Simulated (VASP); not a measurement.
# BaSr3O4 in VASP: further runs

The runs below take BaSr3O4 through single point, with r2SCAN.

Program: VASP 6.6.1. These are calculated values, not measurements. Logs are shortened: lines on timing, memory, paths and dates and some standing lists are left out, and cuts for length are marked.

## (1) The cell of the first run

The structure is cubic, space group Pm-3m (No. 221). Conventional cell: a = 5.662 Å, b = 5.662 Å, c = 5.662 Å, α = 90.00°, β = 90.00°, γ = 90.00°. Ba (site symmetry m-3m) has 6 O at 2.83 Å within 3.7 Å. Within 3.7 Å of Sr (site symmetry 4/mmm) lie 6 O at 2.83 Å. O (site symmetry 4/mmm) has 2 Ba at 2.83 Å and 4 Sr at 2.83 Å within 3.7 Å. Within 3.7 Å of O (site symmetry m-3m) lie 6 Sr at 2.83 Å.

## (2) Single point, r2SCAN

Input file POSCAR:

```
BaSr3O4
1.0
    5.6615207457      0.0000000000      0.0000000000
    0.0000000000      5.6615207457      0.0000000000
    0.0000000000      0.0000000000      5.6615207457
Ba Sr O
1 3 4
Direct
    0.5000000000      0.5000000000      0.5000000000
    0.5000000000      0.0000000000      0.0000000000
    0.0000000000      0.5000000000      0.0000000000
    0.0000000000      0.0000000000      0.5000000000
    0.0000000000      0.5000000000      0.5000000000
    0.5000000000      0.0000000000      0.5000000000
    0.5000000000      0.5000000000      0.0000000000
    0.0000000000      0.0000000000      0.0000000000
```

Input file INCAR.step1:

```
  ALGO = Normal
  EDIFF = 1E-5
  ENCUT = 660
  GGA = PE
  GGA_COMPAT = F
  ISMEAR = 0
  LASPH = T
  LCHARG = F
  LREAL = F
  LWAVE = T
  NBANDS = 42
  NELM = 120
  PREC = Accurate
  SIGMA = 0.05
```

Input file INCAR.step2:

```
  ALGO = Normal
  EDIFF = 1E-6
  ENCUT = 660
  GGA_COMPAT = F
  ISIF = 2
  ISMEAR = 0
  ISTART = 1
  LASPH = T
  LCHARG = T
  LELF = T
  LMIXTAU = T
  LREAL = F
  LVHAR = T
  LWAVE = F
  METAGGA = R2SCAN
  NBANDS = 42
  NELM = 120
  PREC = Accurate
  SIGMA = 0.05
```

Input file KPOINTS:

```
k-points
0
Gamma
  6 6 6
```

Potentials or basis: VASP PAW PBE potentials, release 64 (Ba_sv, Sr_sv, O).

Run with:

```sh
cat potpaw_PBE.64/Ba_sv/POTCAR potpaw_PBE.64/Sr_sv/POTCAR potpaw_PBE.64/O/POTCAR > POTCAR
cp INCAR.step1 INCAR
mpirun -np 1 vasp_std > vasp.out
cp INCAR.step2 INCAR
mpirun -np 1 vasp_std > vasp.out
```

OUTCAR:

```text
EDIFF = 1E-6
   ENCUT = 660
   ISIF = 2
   ISMEAR = 0
   ISTART = 1
   LASPH = T
   LREAL = F
   METAGGA = R2SCAN
   NELM = 120
   PREC = Accurate

 ion  position               nearest neighbor table
   1  0.500  0.500  0.500-   5 2.83   6 2.83   7 2.83   7 2.83   6 2.83   5 2.83   2 4.00   3 4.00
                             2 4.00   2 4.00   4 4.00   3 4.00   2 4.00   3 4.00   4 4.00   4 4.00
   2  0.500  0.000  0.000-   6 2.83   7 2.83   8 2.83   6 2.83   7 2.83   8 2.83   1 4.00   4 4.00
                             1 4.00   1 4.00   3 4.00   3 4.00   1 4.00   3 4.00   4 4.00   4 4.00
   3  0.000  0.500  0.000-   5 2.83   7 2.83   8 2.83   5 2.83   8 2.83   7 2.83   1 4.00   4 4.00
                             1 4.00   2 4.00   4 4.00   2 4.00   4 4.00   1 4.00   2 4.00   4 4.00
   4  0.000  0.000  0.500-   5 2.83   6 2.83   8 2.83   8 2.83   5 2.83   6 2.83   2 4.00   3 4.00
                             1 4.00   1 4.00   3 4.00   2 4.00   3 4.00   1 4.00   2 4.00   3 4.00
   5  0.000  0.500  0.500-   1 2.83   3 2.83   4 2.83   3 2.83   4 2.83   1 2.83
   6  0.500  0.000  0.500-   1 2.83   2 2.83   4 2.83   2 2.83   1 2.83   4 2.83
   7  0.500  0.500  0.000-   1 2.83   2 2.83   3 2.83   1 2.83   2 2.83   3 2.83
   8  0.000  0.000  0.000-   2 2.83   3 2.83   4 2.83   4 2.83   3 2.83   2 2.83

  LATTYP: Found a simple cubic cell.
 ALAT       =     5.6615207457

  Lattice vectors:

 A1 = (   5.6615207457,   0.0000000000,   0.0000000000)
 A2 = (   0.0000000000,   5.6615207457,   0.0000000000)
 A3 = (   0.0000000000,   0.0000000000,   5.6615207457)

Analysis of symmetry for initial positions (statically):
=====================================================================
 Subroutine PRICEL returns:
 Original cell was already a primitive cell.

 Routine SETGRP: Setting up the symmetry group for a
 simple cubic supercell.

 Subroutine GETGRP returns: Found 48 space group operations
 (whereof 48 operations were pure point group operations)
 out of a pool of 48 trial point group operations.

The static configuration has the point symmetry O_h .

Analysis of symmetry for dynamics (positions and initial velocities):
=====================================================================
 Subroutine PRICEL returns:
 Original cell was already a primitive cell.

 Routine SETGRP: Setting up the symmetry group for a
 simple cubic supercell.

 Subroutine GETGRP returns: Found 48 space group operations
 (whereof 48 operations were pure point group operations)
 out of a pool of 48 trial point group operations.

The dynamic configuration has the point symmetry O_h .

 Subroutine INISYM returns: Found 48 space group operations
 (whereof 48 operations are pure point group operations),
 and found     1 'primitive' translations

[... 113 lines left out ...]
   NUPDOWN=      -1.0000    fix difference up-down
   EMIN   =  10.00;   EMAX   =-10.00  energy-range for DOS
   EFERMI =   0.00;   METHOD = LEGACY
   ISMEAR =     0;   SIGMA  =   0.05  broadening in eV -4-tet -1-fermi 0-gaus
   EFERMI_NEDOS =   21; number of points for ismear=-14 and -15
   IALGO  =     38    algorithm
   IMIX   =      4    mixing-type and parameters
     AMIX     =   0.40;   BMIX     =  1.00
     AMIX_MAG =   1.60;   BMIX_MAG =  1.00
  volume/ion in A,a.u.               =      22.68       153.08
  Fermi-wavevector in a.u.,A,eV,Ry     =   1.156649  2.185750 18.202387  1.337838
  Thomas-Fermi vector in A             =   2.293268
   LORBIT       =      0    0 simple, 1 ext, 2 COOP (PROOUT), +10 PAW based schemes
   METAGGA = R2SCAN    functional components
   LHFCALC =     F    Hartree Fock is set to
   AEXX    =    0.0000 exact exchange contribution
   IVDW    =     0    specifies the selected vdW correction
   LEPSILON=     F    determine dielectric tensor
   LRPA    =     F    only Hartree local field effects (RPA)
 non-spin polarized calculation
 Gauss-broadening in eV      SIGMA  =   0.05
  energy-cutoff  :      660.00
  volume of cell :      181.47
 maximum number of plane-waves:      7052
 NGX is ok and might be reduce to    48
   NGX = 23   NGY = 23   NGZ = 23

 number of electron      64.0000032 magnetization

 Free energy of the ion-electron system (eV)
  ---------------------------------------------------
  ext. energy  EPLUGINS =         0.00000000
  ---------------------------------------------------
  free energy    TOTEN  =      -117.23269502 eV

  energy without entropy =     -117.23269502  energy(sigma->0) =     -117.23269502

 E-fermi :   0.9629     XC(G=0):  -9.3523

 val. band max:        0.6355827245   @ k =   0.0000   0.0000   0.0000
 cond. band min:       3.4670025690   @ k =   0.0000   0.0000   0.0000
 fundamental gap:      2.8314198444
 Fermi energy:         0.9628530118

 k-point     1 :       0.0000    0.0000    0.0000
  band No.  band energies     occupation
      1     -34.3374      2.00000
      2     -34.3021      2.00000
      3     -34.3021      2.00000
      4     -25.6009      2.00000
      5     -15.8427      2.00000
      6     -15.8427      2.00000
[... 889 lines left out ...]
     41       8.1586      0.00000
     42       8.1695      0.00000

------------------------ aborting loop because EDIFF is reached ----------------------------------------

  FORCE on cell =-STRESS in cart. coord.  units (eV):
  Direction    XX          YY          ZZ          XY          YZ          ZX
  --------------------------------------------------------------------------------------
  -------------------------------------------------------------------------------------
  Total      -12.7689093    -12.7689093    -12.7689093     -0.0000000     -0.0000000      0.0000000
  in kB     -112.7366365   -112.7366365   -112.7366365     -0.0000000     -0.0000000      0.0000000
  external PRESSURE =    -112.7366365 kB  Pullay stress =       0.0000000 kB

 VOLUME and BASIS-vectors are now :
 -----------------------------------------------------------------------------
  energy-cutoff  :      660.00
  volume of cell :      181.47
      direct lattice vectors                 reciprocal lattice vectors
     5.661520746  0.000000000  0.000000000     0.176630987  0.000000000  0.000000000
     0.000000000  5.661520746  0.000000000     0.000000000  0.176630987  0.000000000
     0.000000000  0.000000000  5.661520746     0.000000000  0.000000000  0.176630987

 POSITION                                       TOTAL-FORCE (eV/Angst)
 -----------------------------------------------------------------------------------
      2.83076      2.83076      2.83076         0.000000      0.000000      0.000000
      2.83076      0.00000      0.00000         0.000000      0.000000      0.000000
      0.00000      2.83076      0.00000         0.000000      0.000000      0.000000
      0.00000      0.00000      2.83076         0.000000      0.000000      0.000000
      0.00000      2.83076      2.83076         0.000000      0.000000      0.000000
      2.83076      0.00000      2.83076         0.000000      0.000000      0.000000
      2.83076      2.83076      0.00000         0.000000      0.000000      0.000000
      0.00000      0.00000      0.00000         0.000000      0.000000      0.000000
 -----------------------------------------------------------------------------------
    total drift:                                0.000000      0.000000      0.000000

  FREE ENERGIE OF THE ION-ELECTRON SYSTEM (eV)
  ---------------------------------------------------
  free  energy   TOTEN  =      -117.2326950212 eV

  energy  without entropy=     -117.2326950212  energy(sigma->0) =     -117.23269502
```

OUTCAR.step1:

```text
EDIFF = 1E-5
   ENCUT = 660
   GGA = PE
   ISMEAR = 0
[... 1142 lines left out ...]
      0.00000      2.83076      2.83076         0.000000      0.000000      0.000000
      2.83076      0.00000      2.83076         0.000000      0.000000      0.000000
      2.83076      2.83076      0.00000         0.000000      0.000000      0.000000
      0.00000      0.00000      0.00000         0.000000      0.000000      0.000000
 -----------------------------------------------------------------------------------
    total drift:                                0.000000      0.000000      0.000000

  FREE ENERGIE OF THE ION-ELECTRON SYSTEM (eV)
  ---------------------------------------------------
  free  energy   TOTEN  =       -46.5801251086 eV

  energy  without entropy=      -46.5801251086  energy(sigma->0) =      -46.58012511
```

Wall time 21 min (1 thread of Intel Xeon 8259CL, shared host); peak memory 0.5 GiB.

What came out:

| Quantity | Value |
| --- | --- |
| Free energy | -117.2327 eV |
| Pressure | -11.3 GPa |
| Band gap on the k mesh | 2.83 eV |

Levels at points of the mesh, in eV from the valence-band top:
```tsv
k point	band 29	band 30	band 31	band 32	band 33	band 34	band 35	band 36
(0.00, 0.00, 0.00)	-0.31	0.00	0.00	0.00	2.83	3.25	3.25	3.25
(0.50, 0.00, 0.00)	-0.43	-0.43	-0.06	-0.06	4.07	4.27	4.52	4.80
(0.50, 0.50, 0.00)	-0.75	-0.71	-0.71	-0.13	5.38	5.38	5.43	5.46
(0.50, 0.50, 0.50)	-0.98	-0.93	-0.93	-0.93	5.51	5.51	5.51	5.65
```

Caveat: the cell stands under tension; the PAW data sets were made with another functional, which shifts forces and pressure a little; spin-orbit coupling is left out, which moves the levels of the heavy elements.

## (3) Single point, r2SCAN

This run uses another cell than the first one, of 18.90 Å³/atom.

Input file POSCAR:

```
BaSr3O4
1.0
    5.3276950000      0.0000000000      0.0000000000
    0.0000000000      5.3276950000      0.0000000000
    0.0000000000      0.0000000000      5.3276950000
Ba Sr O
1 3 4
Direct
    0.5000000000      0.5000000000      0.5000000000
    0.5000000000      0.0000000000      0.0000000000
    0.0000000000      0.5000000000      0.0000000000
    0.0000000000      0.0000000000      0.5000000000
    0.0000000000      0.5000000000      0.5000000000
    0.5000000000      0.0000000000      0.5000000000
    0.5000000000      0.5000000000      0.0000000000
    0.0000000000      0.0187698432      0.0000000000
```

Input file INCAR.step1:

```
SYSTEM = BaSr3O4
PREC = Accurate ; ENCUT = 660
ISMEAR = 0 ; SIGMA = 0.05
LREAL = .FALSE. ; LASPH = .TRUE.
NELM = 120 ; NBANDS = 42
GGA = PE ; ALGO = Normal
EDIFF = 1E-5 ; LWAVE = .TRUE.
LCHARG = .FALSE. ; GGA_COMPAT = .FALSE.
```

Input file INCAR.step2:

```
SYSTEM = BaSr3O4
PREC = Accurate ; ENCUT = 660
EDIFF = 1E-6 ; ISMEAR = 0
SIGMA = 0.05 ; LREAL = .FALSE.
LASPH = .TRUE. ; NELM = 120
ALGO = Normal ; ISIF = 2
LWAVE = .FALSE. ; LCHARG = .FALSE.
METAGGA = R2SCAN ; LMIXTAU = .TRUE.
NBANDS = 42 ; ISTART = 1
GGA_COMPAT = .FALSE.
```

Input file KPOINTS:

```
regular mesh
0
G
  6 6 6
  0 0 0
```

Potentials or basis: VASP PAW PBE potentials, release 64 (Ba_sv, Sr_sv, O).

Run with:

```sh
cat potpaw_PBE.64/Ba_sv/POTCAR potpaw_PBE.64/Sr_sv/POTCAR potpaw_PBE.64/O/POTCAR > POTCAR
cp INCAR.step1 INCAR
mpirun -np 1 vasp_std > vasp.out
cp INCAR.step2 INCAR
mpirun -np 1 vasp_std > vasp.out
```

It took 36 min on 1 thread of Intel Xeon 8259CL, shared host; peak memory 0.58 GiB.

It converged, with:

```
Free energy            : -118.5804 eV
Pressure               : -1.7 GPa
Largest force          : 0.281 eV/Å
Band gap on the k mesh : 2.94 eV
```

Forces on the atoms (eV/Å):
```
Ba   0.000 -0.047  0.000
Sr   0.000  0.109  0.000
Sr   0.000 -0.046  0.000
Sr   0.000  0.109  0.000
O    0.000  0.094  0.000
O    0.000 -0.033  0.000
O    0.000  0.094  0.000
O    0.000 -0.281  0.000
```

Stress tensor (GPa, compression positive):
```
-1.76  0.00  0.00
 0.00 -1.61  0.00
 0.00  0.00 -1.76
```

Levels at points of the mesh, in eV from the valence-band top:
```csv
k point,band 29,band 30,band 31,band 32,band 33,band 34,band 35,band 36
"(0.00, 0.00, 0.00)",-0.62,-0.01,0.00,0.00,2.95,2.96,2.96,3.63
"(0.50, 0.00, 0.00)",-0.77,-0.77,-0.08,-0.08,3.92,4.14,5.31,5.49
"(0.00, 0.50, 0.00)",-0.76,-0.76,-0.08,-0.08,3.93,4.12,5.39,5.45
"(0.50, 0.50, 0.00)",-1.14,-1.05,-1.02,-0.15,5.53,5.64,5.79,5.92
"(0.50, 0.00, 0.50)",-1.09,-1.04,-1.04,-0.15,5.57,5.63,5.63,5.91
"(0.50, 0.50, 0.50)",-1.58,-1.51,-1.51,-1.50,5.94,5.96,5.96,6.07
```

Caveat: the PAW data sets were made with another functional, which shifts forces and pressure a little; spin-orbit coupling is left out, which moves the levels of the heavy elements.
